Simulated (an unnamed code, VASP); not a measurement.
# Cross-check of SiC (Moissanite) between VASP and the unnamed code, part 2 of 3

Aim: how closely do two programs agree when they are given the same cell, functional and k mesh? The cell is taken from a series of runs on this material, whose earlier steps may have relaxed, scaled, displaced or heated it; both programs get it as it stands.

VASP 6.6.1 and the unnamed code.

So far: Starting point; VASP: zone-centre phonons, PBE.

### 2. VASP: zone-centre phonons, PBE (continued)

Level of this step: PBE; plane waves and PAW (C, Si) (VASP).

From OUTCAR (step 2):

```text
ion  position               nearest neighbor table
   1  0.333  0.667  0.380-   4 1.89   4 1.89   4 1.89   3 1.91
   2  0.667  0.333  0.880-   3 1.89   3 1.89   3 1.89   4 1.91
   3  0.333  0.667  0.005-   2 1.89   2 1.89   2 1.89   1 1.91   4 3.10   4 3.10   4 3.10   4 3.10
                             4 3.10   4 3.10
   4  0.667  0.333  0.505-   1 1.89   1 1.89   1 1.89   2 1.91   3 3.10   3 3.10   3 3.10   3 3.10
                             3 3.10   3 3.10

  LATTYP: Found a hexagonal cell.
 ALAT       =     3.0918901757
 C/A-ratio  =     1.6411567637

 Subroutine GETGRP returns: Found 12 space group operations
 (whereof  6 operations were pure point group operations)

The static configuration has the point symmetry C_3v.
 The point group associated with its full space group is C_6v.

 Found     76 irreducible k-points:

   k-points           NKPTS =     76   k-points in BZ     NKDIM =     76   number of bands    NBANDS=     14

   dimension x,y,z NGX =    28 NGY =   28 NGZ =   42
   dimension x,y,z NGXF=    56 NGYF=   56 NGZF=   84

   ENCUT  =  600.0 eV  44.10 Ry    6.64 a.u.   6.18  6.18 10.13*2*pi/ulx,y,z

   NELECT =      16.0000    total number of electrons

 k-points in reciprocal lattice and weights: Automatic mesh
   0.00000000  0.00000000  0.00000000       0.001
   0.08333333 -0.00000000  0.00000000       0.007
   0.16666667  0.00000000  0.00000000       0.007
   0.25000000 -0.00000000  0.00000000       0.007
   0.33333333 -0.00000000  0.00000000       0.007
   0.41666667  0.00000000  0.00000000       0.007
   0.50000000 -0.00000000  0.00000000       0.003
   0.08333333  0.08333333  0.00000000       0.007
   0.16666667  0.08333333  0.00000000       0.014
[...]
-1.545945088  2.677655438  0.000000000     0.000000000  0.373461046  0.000000000
     0.000000000  0.000000000  5.074276475     0.000000000  0.000000000  0.197072431

 POSITION                                       TOTAL-FORCE (eV/Angst)
 -----------------------------------------------------------------------------------
      0.00000      1.78510      1.93036        -0.000000     -0.000000     -0.000399
      1.54595      0.89255      4.46750         0.000000     -0.000000     -0.000399
      0.00000      1.78510      0.02324        -0.000000      0.000000      0.000399
      1.54595      0.89255      2.56038         0.000000     -0.000000      0.000399
 -----------------------------------------------------------------------------------
    total drift:                               -0.000000     -0.000000     -0.000082

 MACROSCOPIC STATIC DIELECTRIC TENSOR (including local field effects in DFT)
 ------------------------------------------------------
           6.959859     0.000000    -0.000000
           0.000000     6.959859     0.000000
           0.000000     0.000000     7.324848
 ------------------------------------------------------

 PIEZOELECTRIC TENSOR (including local field effects)  for field in x, y, z        (C/m^2)
          XX          YY          ZZ          XY          YZ          ZX
  --------------------------------------------------------------------------------
  x     0.00000    -0.00000     0.00000     0.00000     0.00000     0.58567
  y     0.00000     0.00000     0.00000     0.00000     0.58567     0.00000
  z     0.47169     0.47169    -0.81797     0.00000     0.00000     0.00000

 BORN EFFECTIVE CHARGES (including local field effects) (in |e|, cummulative output)
 ---------------------------------------------------------------------------------
 ion    1
    1    -2.64546    -0.00000     0.00000
    2    -0.00000    -2.64546     0.00000
    3     0.00000     0.00000    -2.84437
 ion    2
    1    -2.64546    -0.00000    -0.00000
    2    -0.00000    -2.64546    -0.00000
    3     0.00000     0.00000    -2.84437
 ion    3
    1     2.64546     0.00000    -0.00000
    2     0.00000     2.64546     0.00000
    3    -0.00000    -0.00000     2.84437
 ion    4
    1     2.64546     0.00000     0.00000
    2     0.00000     2.64546     0.00000
    3     0.00000     0.00000     2.84437

 Eigenvectors and eigenvalues of the dynamical matrix
 ----------------------------------------------------

   1 f  =   24.450043 THz   153.624149 2PiTHz  815.565635 cm-1   101.117206 meV
             X         Y         Z           dx          dy          dz
      0.000000  1.785104  1.930358    -0.000000    0.000000   -0.706807
      1.545945  0.892552  4.467497     0.000000    0.000000    0.706807
      0.000000  1.785104  0.023238    -0.000000   -0.000000   -0.020578
      1.545945  0.892552  2.560376    -0.000000   -0.000000    0.020578

   2 f  =   23.338906 THz   146.642671 2PiTHz  778.502103 cm-1    96.521916 meV
             X         Y         Z           dx          dy          dz
      0.000000  1.785104  1.930358    -0.562143   -0.185014   -0.000000
      1.545945  0.892552  4.467497    -0.562143   -0.185014   -0.000000
      0.000000  1.785104  0.023238     0.367598    0.120985    0.000000
      1.545945  0.892552  2.560376     0.367598    0.120985    0.000000

   3 f  =   23.338906 THz   146.642671 2PiTHz  778.502103 cm-1    96.521916 meV
             X         Y         Z           dx          dy          dz
      0.000000  1.785104  1.930358     0.185014   -0.562143   -0.000000
      1.545945  0.892552  4.467497     0.185014   -0.562143    0.000000
      0.000000  1.785104  0.023238    -0.120985    0.367598   -0.000000
      1.545945  0.892552  2.560376    -0.120985    0.367598    0.000000

   4 f  =   22.468999 THz   141.176883 2PiTHz  749.485123 cm-1    92.924270 meV
             X         Y         Z           dx          dy          dz
      0.000000  1.785104  1.930358     0.000000    0.000000   -0.591774
      1.545945  0.892552  4.467497    -0.000000    0.000000   -0.591774
      0.000000  1.785104  0.023238     0.000000   -0.000000    0.387045
      1.545945  0.892552  2.560376    -0.000000    0.000000    0.387045

   5 f  =   22.267100 THz   139.908313 2PiTHz  742.750494 cm-1    92.089283 meV
             X         Y         Z           dx          dy          dz
      0.000000  1.785104  1.930358    -0.576841   -0.189851   -0.000000
      1.545945  0.892552  4.467497     0.576841    0.189851   -0.000000
      0.000000  1.785104  0.023238    -0.344075   -0.113243    0.000000
      1.545945  0.892552  2.560376     0.344075    0.113243    0.000000

   6 f  =   22.267100 THz   139.908313 2PiTHz  742.750494 cm-1    92.089283 meV
             X         Y         Z           dx          dy          dz
      0.000000  1.785104  1.930358    -0.189851    0.576841    0.000000
      1.545945  0.892552  4.467497     0.189851   -0.576841   -0.000000
      0.000000  1.785104  0.023238    -0.113243    0.344075    0.000000
      1.545945  0.892552  2.560376     0.113243   -0.344075    0.000000

   7 f  =   17.509945 THz   110.018228 2PiTHz  584.068888 cm-1    72.415280 meV
             X         Y         Z           dx          dy          dz
      0.000000  1.785104  1.930358     0.000000   -0.000000   -0.020578
      1.545945  0.892552  4.467497     0.000000    0.000000    0.020578
      0.000000  1.785104  0.023238    -0.000000    0.000000    0.706807
      1.545945  0.892552  2.560376     0.000000    0.000000   -0.706807

   8 f  =    7.708261 THz    48.432432 2PiTHz  257.119911 cm-1    31.878792 meV
             X         Y         Z           dx          dy          dz
      0.000000  1.785104  1.930358    -0.344073   -0.113248   -0.000000
      1.545945  0.892552  4.467497     0.344073    0.113248    0.000000
      0.000000  1.785104  0.023238     0.576838    0.189860    0.000000
      1.545945  0.892552  2.560376    -0.576838   -0.189860    0.000000

   9 f  =    7.708261 THz    48.432432 2PiTHz  257.119911 cm-1    31.878792 meV
             X         Y         Z           dx          dy          dz
      0.000000  1.785104  1.930358     0.113248   -0.344073   -0.000000
      1.545945  0.892552  4.467497    -0.113248    0.344073   -0.000000
      0.000000  1.785104  0.023238    -0.189860    0.576838   -0.000000
      1.545945  0.892552  2.560376     0.189860   -0.576838   -0.000000

  10 f/i=    0.000636 THz     0.003993 2PiTHz    0.021198 cm-1     0.002628 meV
             X         Y         Z           dx          dy          dz
      0.000000  1.785104  1.930358     0.067476   -0.381068    0.000000
      1.545945  0.892552  4.467497     0.067476   -0.381068    0.000000
      0.000000  1.785104  0.023238     0.103187   -0.582741    0.000000
      1.545945  0.892552  2.560376     0.103187   -0.582741    0.000000

  11 f/i=    0.000636 THz     0.003993 2PiTHz    0.021198 cm-1     0.002628 meV
             X         Y         Z           dx          dy          dz
      0.000000  1.785104  1.930358    -0.381068   -0.067476   -0.000000
      1.545945  0.892552  4.467497    -0.381068   -0.067476   -0.000000
      0.000000  1.785104  0.023238    -0.582741   -0.103187   -0.000000
      1.545945  0.892552  2.560376    -0.582741   -0.103187   -0.000000

  12 f/i=    0.001262 THz     0.007930 2PiTHz    0.042100 cm-1     0.005220 meV
             X         Y         Z           dx          dy          dz
      0.000000  1.785104  1.930358    -0.000000    0.000000    0.387045
      1.545945  0.892552  4.467497    -0.000000    0.000000    0.387045
      0.000000  1.785104  0.023238    -0.000000    0.000000    0.591774
      1.545945  0.892552  2.560376    -0.000000    0.000000    0.591774

 MACROSCOPIC STATIC DIELECTRIC TENSOR IONIC CONTRIBUTION
 ------------------------------------------------------
           3.215463     0.000000     0.000000
           0.000000     3.215463    -0.000000
           0.000000    -0.000000     4.010290
 ------------------------------------------------------

 ELASTIC MODULI CONTR FROM IONIC RELAXATION (kBar)
 Direction    XX          YY          ZZ          XY          YZ          ZX
 --------------------------------------------------------------------------------
 XX        -413.5389    224.3669    178.2815     -0.0000     -0.0000     -0.0000
 YY         224.3669   -413.5389    178.2815     -0.0000      0.0000      0.0000
 ZZ         178.2815    178.2815   -336.0357      0.0000     -0.0000      0.0000
 XY          -0.0000     -0.0000      0.0000   -318.9529      0.0000     -0.0000
 YZ          -0.0000      0.0000     -0.0000      0.0000   -105.0336     -0.0000
 ZX          -0.0000      0.0000      0.0000     -0.0000     -0.0000   -112.7606
 --------------------------------------------------------------------------------

 PIEZOELECTRIC TENSOR IONIC CONTR  for field in x, y, z        (C/m^2)
          XX          YY          ZZ          XY          YZ          ZX
  --------------------------------------------------------------------------------
  x    -0.00000     0.00000     0.00000     0.00000    -0.00000    -0.56659
  y    -0.00000     0.00000    -0.00000     0.00000    -0.54684    -0.00000
  z    -0.57953    -0.57953     1.09233    -0.00000     0.00000    -0.00000
```

[end of part 2 of 3]

[Lines on the potential files, build, host, timing and source positions are cut from VASP's logs without a mark.]

[Logs are printed without paths, hosts, clocks, repeated set-up lines and the standing remarks that a program may print on its own settings, such as how far it seeks lower states.]

[Hosts, paths, dates, database ids (printed as entryN), source tags and the programs' standing remarks are cut or masked in the printed files.]

[VASP runs that did not converge can be left out without a line of their own.]
